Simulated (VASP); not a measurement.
# TiRh (P4/mmm) in VASP: single point with PBEsol

Aim: the single point of TiRh with PBEsol.

All numbers are computed with VASP 6.6.1; they aren't measurements. Logs are shortened: lines on timing, memory, paths and dates and some standing lists are left out, and cuts for length are marked.

## Step 1: The cell of the first run

The structure is tetragonal, space group P4/mmm (No. 123). The conventional cell has a = 2.927 Å, b = 2.927 Å, c = 3.372 Å, α = 90.00°, β = 90.00°, γ = 90.00°. Within 3.5 Å of Ti (site symmetry 4/mmm) lie 8 Rh at 2.67 Å and 6 Ti at 2.93 to 3.37 Å. Rh (site symmetry 4/mmm) has 8 Ti at 2.67 Å and 6 Rh at 2.93 to 3.37 Å within 3.5 Å.

## Step 2: Single point, PBEsol

File INCAR:

```
SYSTEM = TiRh
  ALGO = Normal
  EDIFF = 1E-6
  ENCUT = 520
  GGA = PS
  ISIF = 2
  ISMEAR = -1
  LASPH = .TRUE.
  LCHARG = .FALSE.
  LREAL = .FALSE.
  LWAVE = .FALSE.
  NBANDS = 20
  NELM = 100
  PREC = Accurate
  SIGMA = 0.1
```

File KPOINTS:

```
k-points
0
G
  16 16 14
  0 0 0
```

File POSCAR:

```
TiRh
1.0
    2.9270068500      0.0000000000      0.0000000000
    0.0000000000      2.9270068500      0.0000000000
    0.0000000000      0.0000000000      3.3721869084
Ti Rh
1 1
Direct
    0.5000000000      0.5000000000      0.5000000000
    0.0000000000      0.0000000000      0.0000000000
```

Potentials or basis: VASP PAW PBE potentials, release 64 (Ti_sv, Rh_pv).

On the command line:

```sh
$ cat potpaw_PBE.64/Ti_sv/POTCAR potpaw_PBE.64/Rh_pv/POTCAR > POTCAR
$ mpirun -np 1 vasp_std > vasp.out
```

OUTCAR:

```text
SYSTEM = TiRh
   EDIFF = 1E-6
   ENCUT = 520
   GGA = PS
   ISIF = 2
   ISMEAR = -1
   LASPH = .TRUE.
   LREAL = .FALSE.
   NELM = 100
   PREC = Accurate

 ion  position               nearest neighbor table
   1  0.500  0.500  0.500-   2 2.67   2 2.67   2 2.67   2 2.67   2 2.67   2 2.67   2 2.67   2 2.67

   2  0.000  0.000  0.000-   1 2.67   1 2.67   1 2.67   1 2.67   1 2.67   1 2.67   1 2.67   1 2.67

  LATTYP: Found a simple tetragonal cell.
 ALAT       =     2.9270068500
 C/A-ratio  =     1.1520939585

  Lattice vectors:

 A1 = (   2.9270068500,   0.0000000000,   0.0000000000)
 A2 = (   0.0000000000,   2.9270068500,   0.0000000000)
 A3 = (   0.0000000000,   0.0000000000,   3.3721869084)

Analysis of symmetry for initial positions (statically):
=====================================================================
 Subroutine PRICEL returns:
 Original cell was already a primitive cell.

 Routine SETGRP: Setting up the symmetry group for a
 simple tetragonal supercell.

 Subroutine GETGRP returns: Found 16 space group operations
 (whereof 16 operations were pure point group operations)
 out of a pool of 16 trial point group operations.

The static configuration has the point symmetry D_4h.

Analysis of symmetry for dynamics (positions and initial velocities):
=====================================================================
 Subroutine PRICEL returns:
 Original cell was already a primitive cell.

 Routine SETGRP: Setting up the symmetry group for a
 simple tetragonal supercell.

 Subroutine GETGRP returns: Found 16 space group operations
 (whereof 16 operations were pure point group operations)
 out of a pool of 16 trial point group operations.

The dynamic configuration has the point symmetry D_4h.

 Subroutine INISYM returns: Found 16 space group operations
 (whereof 16 operations are pure point group operations),
 and found     1 'primitive' translations

----------------------------------------------------------------------------------------

                                     Primitive cell

  volume of cell :      28.8908

  direct lattice vectors                    reciprocal lattice vectors
     2.927006850  0.000000000  0.000000000     0.341645938  0.000000000  0.000000000
     0.000000000  2.927006850  0.000000000     0.000000000  0.341645938  0.000000000
     0.000000000  0.000000000  3.372186908     0.000000000  0.000000000  0.296543468

  length of vectors
     2.927006850  2.927006850  3.372186908     0.341645938  0.341645938  0.296543468

  position of ions in fractional coordinates (direct lattice)
     0.500000000  0.500000000  0.500000000
     0.000000000  0.000000000  0.000000000

  ion indices of the primitive-cell ions
   primitive index   ion index
                 1           1
                 2           2

----------------------------------------------------------------------------------------

 KPOINTS: k-points

Automatic generation of k-mesh.
 Grid dimensions read from file:
 generate k-points for:   16   16   14

 Generating k-lattice:

  Cartesian coordinates                     Fractional coordinates (reciprocal lattice)
     0.021352871  0.000000000  0.000000000     0.062500000  0.000000000  0.000000000
     0.000000000  0.021352871  0.000000000     0.000000000  0.062500000  0.000000000
     0.000000000  0.000000000  0.021181676     0.000000000  0.000000000  0.071428571

  Length of vectors
     0.021352871  0.021352871  0.021181676

  Shift w.r.t. Gamma in fractional coordinates (k-lattice)
     0.000000000  0.000000000  0.000000000

 Subroutine IBZKPT returns following result:
 ===========================================

 Found    360 irreducible k-points:

 Following reciprocal coordinates:
            Coordinates               Weight
  0.000000  0.000000  0.000000      1.000000
  0.062500  0.000000  0.000000      4.000000
  0.125000  0.000000  0.000000      4.000000
  0.187500  0.000000  0.000000      4.000000
  0.250000  0.000000  0.000000      4.000000
  0.312500  0.000000  0.000000      4.000000
[... 16 lines left out ...]
  0.437500  0.125000  0.000000      8.000000
  0.500000  0.125000  0.000000      4.000000
 [... further k-points ...]
   k-points           NKPTS =    360   k-points in BZ     NKDIM =    360   number of bands    NBANDS=     20
   number of dos      NEDOS =    301   number of ions     NIONS =      2
   total plane-waves  NPLWV =  16128
   dimension x,y,z NGX =    24 NGY =   24 NGZ =   28
   dimension x,y,z NGXF=    48 NGYF=   48 NGZF=   56
   ions per type =               1   1
   NGX,Y,Z   is equivalent  to a cutoff of  13.63, 13.63, 13.80 a.u.
   NGXF,Y,Z  is equivalent  to a cutoff of  27.26, 27.26, 27.61 a.u.
 SYSTEM =  TiRh
   PREC   = accura    normal or accurate (medium, high low for compatibility)
   ISTART =      0    job   : 0-new  1-cont  2-samecut
   ICHARG =      2    charge: 1-file 2-atom 10-const
   ISPIN  =      1    spin polarized calculation?
   LNONCOLLINEAR =      F non collinear calculations
   LSORBIT =      F    spin-orbit coupling
   LASPH  =      T    aspherical Exc in radial PAW
   ENCUT  =  520.0 eV  38.22 Ry    6.18 a.u.   5.44  5.44  6.27*2*pi/ulx,y,z
   NELM   =    100;   NELMIN=  2; NELMDL= -5     # of ELM steps
   EDIFF  = 0.1E-05   stopping-criterion for ELM
   LREAL  =      F    real-space projection
   EDIFFG = 0.1E-04   stopping-criterion for IOM
   NSW    =      0    number of steps for IOM
   IBRION =     -1    ionic relax: 0-MD 1-quasi-New 2-CG
   NFREE  =      0    steps in history (QN), initial steepest desc. (CG)
   ISIF   =      2    stress and relaxation
   ISYM   =      2    0-nonsym 1-usesym 2-fastsym
   POTIM  = 0.5000    time-step for ionic-motion
   TEBEG  =    0.0;   TEEND  =   0.0 temperature during run
   PSTRESS=    0.0 pullay stress
   NELECT =      27.0000    total number of electrons
   NUPDOWN=      -1.0000    fix difference up-down
   EMIN   =  10.00;   EMAX   =-10.00  energy-range for DOS
   EFERMI =   0.00;   METHOD = LEGACY
   ISMEAR =    -1;   SIGMA  =   0.10  broadening in eV -4-tet -1-fermi 0-gaus
   EFERMI_NEDOS =   21; number of points for ismear=-14 and -15
   IALGO  =     38    algorithm
   IMIX   =      4    mixing-type and parameters
     AMIX     =   0.40;   BMIX     =  1.00
     AMIX_MAG =   1.60;   BMIX_MAG =  1.00
  volume/ion in A,a.u.               =      14.45        97.48
  Fermi-wavevector in a.u.,A,eV,Ry     =   1.600576  3.024651 34.856010  2.561844
  Thomas-Fermi vector in A             =   2.697690
   LORBIT       =      0    0 simple, 1 ext, 2 COOP (PROOUT), +10 PAW based schemes
   GGA     = PS    functional components
   LHFCALC =     F    Hartree Fock is set to
   AEXX    =    0.0000 exact exchange contribution
   IVDW    =     0    specifies the selected vdW correction
   LEPSILON=     F    determine dielectric tensor
   LRPA    =     F    only Hartree local field effects (RPA)
 non-spin polarized calculation
  energy-cutoff  :      520.00
  volume of cell :       28.89
 maximum number of plane-waves:       799
 NGX is ok and might be reduce to    24
   NGX = 11   NGY = 11   NGZ = 13

 number of electron      27.0000007 magnetization

 Free energy of the ion-electron system (eV)
  ---------------------------------------------------
  ext. energy  EPLUGINS =         0.00000000
  ---------------------------------------------------
  free energy    TOTEN  =       -18.00451382 eV

  energy without entropy =      -17.92870140  energy(sigma->0) =      -17.96660761

 E-fermi :  11.0121     XC(G=0): -13.2281

 val. band max:       11.0069910194   @ k =   0.3750   0.1250   0.3571
 cond. band min:      11.0127652008   @ k =   0.4375   0.0625   0.1429
 fundamental gap:      0.0057741815
 Fermi energy:        11.0121291749

 k-point     1 :       0.0000    0.0000    0.0000
  band No.  band energies     occupation
      1     -46.0967      2.00000
      2     -35.7216      2.00000
      3     -35.6591      2.00000
      4     -35.6591      2.00000
      5     -22.3906      2.00000
      6     -22.2553      2.00000
[... 12 lines left out ...]
     19      17.2658      0.00000
     20      21.4759      0.00000

 k-point     2 :       0.0625    0.0000    0.0000
  band No.  band energies     occupation
      1     -46.0954      2.00000
      2     -35.7209      2.00000
      3     -35.6652      2.00000
      4     -35.6585      2.00000
      5     -22.3901      2.00000
      6     -22.2695      2.00000
[... 12 lines left out ...]
     19      17.6184      0.00000
     20      21.1027      0.00000

 k-point     3 :       0.1250    0.0000    0.0000
  band No.  band energies     occupation
      1     -46.0915      2.00000
      2     -35.7186      2.00000
      3     -35.6826      2.00000
      4     -35.6567      2.00000
      5     -22.3886      2.00000
      6     -22.3097      2.00000
[... 12 lines left out ...]
     19      18.4702      0.00000
     20      20.1668      0.00000

 k-point     4 :       0.1875    0.0000    0.0000
  band No.  band energies     occupation
      1     -46.0857      2.00000
      2     -35.7152      2.00000
      3     -35.7085      2.00000
      4     -35.6540      2.00000
      5     -22.3864      2.00000
      6     -22.3694      2.00000
[... 12 lines left out ...]
     19      18.9756      0.00000
     20      19.5703      0.00000

 k-point     5 :       0.2500    0.0000    0.0000
  band No.  band energies     occupation
      1     -46.0789      2.00000
      2     -35.7390      2.00000
      3     -35.7113      2.00000
      4     -35.6509      2.00000
      5     -22.4393      2.00000
      6     -22.3838      2.00000
[... 12 lines left out ...]
     19      17.7439      0.00000
     20      20.8030      0.00000

 k-point     6 :       0.3125    0.0000    0.0000
  band No.  band energies     occupation
      1     -46.0721      2.00000
      2     -35.7693      2.00000
      3     -35.7073      2.00000
      4     -35.6478      2.00000
      5     -22.5086      2.00000
      6     -22.3812      2.00000
[... 12 lines left out ...]
     19      16.6184      0.00000
     20      22.1118      0.00000

 k-point     7 :       0.3750    0.0000    0.0000
  band No.  band energies     occupation
      1     -46.0663      2.00000
      2     -35.7949      2.00000
      3     -35.7039      2.00000
      4     -35.6451      2.00000
      5     -22.5668      2.00000
      6     -22.3789      2.00000
[... 12 lines left out ...]
     19      15.7351      0.00000
     20      23.4537      0.00000
[... 277 lines left out ...]
 k-point    20 :       0.2500    0.1250    0.0000
  band No.  band energies     occupation
      1     -46.0733      2.00000
      2     -35.7374      2.00000
      3     -35.7085      2.00000
      4     -35.6751      2.00000
      5     -22.4332      2.00000
      6     -22.3797      2.00000
[... 12 lines left out ...]
     19      18.2482      0.00000
     20      21.1712      0.00000

 k-point    21 :       0.3125    0.1250    0.0000
  band No.  band energies     occupation
      1     -46.0663      2.00000
      2     -35.7680      2.00000
      3     -35.7047      2.00000
      4     -35.6724      2.00000
      5     -22.5009      2.00000
      6     -22.3763      2.00000
[... 12 lines left out ...]
     19      17.0154      0.00000
     20      22.3566      0.00000

 k-point    22 :       0.3750    0.1250    0.0000
  band No.  band energies     occupation
      1     -46.0604      2.00000
      2     -35.7939      2.00000
      3     -35.7014      2.00000
      4     -35.6700      2.00000
      5     -22.5578      2.00000
      6     -22.3734      2.00000
[... 12 lines left out ...]
     19      15.9780      0.00000
     20      23.6144      0.00000

 k-point    23 :       0.4375    0.1250    0.0000
  band No.  band energies     occupation
      1     -46.0564      2.00000
      2     -35.8111      2.00000
      3     -35.6992      2.00000
      4     -35.6684      2.00000
      5     -22.5957      2.00000
      6     -22.3715      2.00000
[... 12 lines left out ...]
     19      15.2834      0.00000
     20      24.8758      0.00000

 k-point    24 :       0.5000    0.1250    0.0000
  band No.  band energies     occupation
      1     -46.0550      2.00000
      2     -35.8171      2.00000
      3     -35.6985      2.00000
      4     -35.6678      2.00000
      5     -22.6089      2.00000
      6     -22.3709      2.00000
[... 12 lines left out ...]
     19      15.0450      0.00000
     20      25.7118      0.00000

 [... further k-points ...]

------------------------ aborting loop because EDIFF is reached ----------------------------------------

  FORCE on cell =-STRESS in cart. coord.  units (eV):
  Direction    XX          YY          ZZ          XY          YZ          ZX
  --------------------------------------------------------------------------------------
  -------------------------------------------------------------------------------------
  Total       -0.0223124     -0.0223124     -0.0102788      0.0000000      0.0000000      0.0000000
  in kB       -1.2373636     -1.2373636     -0.5700235      0.0000000      0.0000000      0.0000000
  external PRESSURE =      -1.0149169 kB  Pullay stress =       0.0000000 kB

 VOLUME and BASIS-vectors are now :
 -----------------------------------------------------------------------------
  energy-cutoff  :      520.00
  volume of cell :       28.89
      direct lattice vectors                 reciprocal lattice vectors
     2.927006850  0.000000000  0.000000000     0.341645938  0.000000000  0.000000000
     0.000000000  2.927006850  0.000000000     0.000000000  0.341645938  0.000000000
     0.000000000  0.000000000  3.372186908     0.000000000  0.000000000  0.296543468

 POSITION                                       TOTAL-FORCE (eV/Angst)
 -----------------------------------------------------------------------------------
      1.46350      1.46350      1.68609         0.000000      0.000000      0.000000
      0.00000      0.00000      0.00000         0.000000      0.000000      0.000000
 -----------------------------------------------------------------------------------
    total drift:                                0.000000      0.000000     -0.000000

  FREE ENERGIE OF THE ION-ELECTRON SYSTEM (eV)
  ---------------------------------------------------
  free  energy   TOTEN  =       -18.0045138202 eV

  energy  without entropy=      -17.9287014020  energy(sigma->0) =      -17.96660761
```

Wall time 2.4 min (1 thread of Intel Xeon Platinum 8259CL at 2.50GHz (Skylake/Cascade Lake), shared host); peak memory 0.31 GiB.

Results:

* Free energy: -18.0045 eV
* Pressure: -0.1 GPa

Levels at points of the mesh, in eV from the Fermi level:
| k point | band 11 | band 12 | band 13 | band 14 | band 15 | band 16 |
| --- | --- | --- | --- | --- | --- | --- |
| (0.00, 0.00, 0.00) | -2.47 | -2.47 | -1.61 | 0.26 | 1.38 | 2.73 |
| (0.50, 0.00, 0.00) | -3.19 | -2.40 | -1.65 | -0.92 | -0.28 | 0.73 |
| (0.50, 0.50, 0.00) | -4.35 | -0.25 | 0.91 | 1.68 | 1.68 | 2.28 |
| (0.00, 0.00, 0.50) | -2.19 | -2.19 | -1.31 | -1.23 | -0.61 | 0.96 |
| (0.50, 0.00, 0.50) | -3.09 | -1.49 | 0.29 | 0.60 | 0.66 | 0.72 |
| (0.50, 0.50, 0.50) | -2.14 | -1.52 | -1.52 | -1.04 | -0.23 | 2.34 |

Caveat: the PAW data sets were made with another functional, which shifts forces and pressure a little.
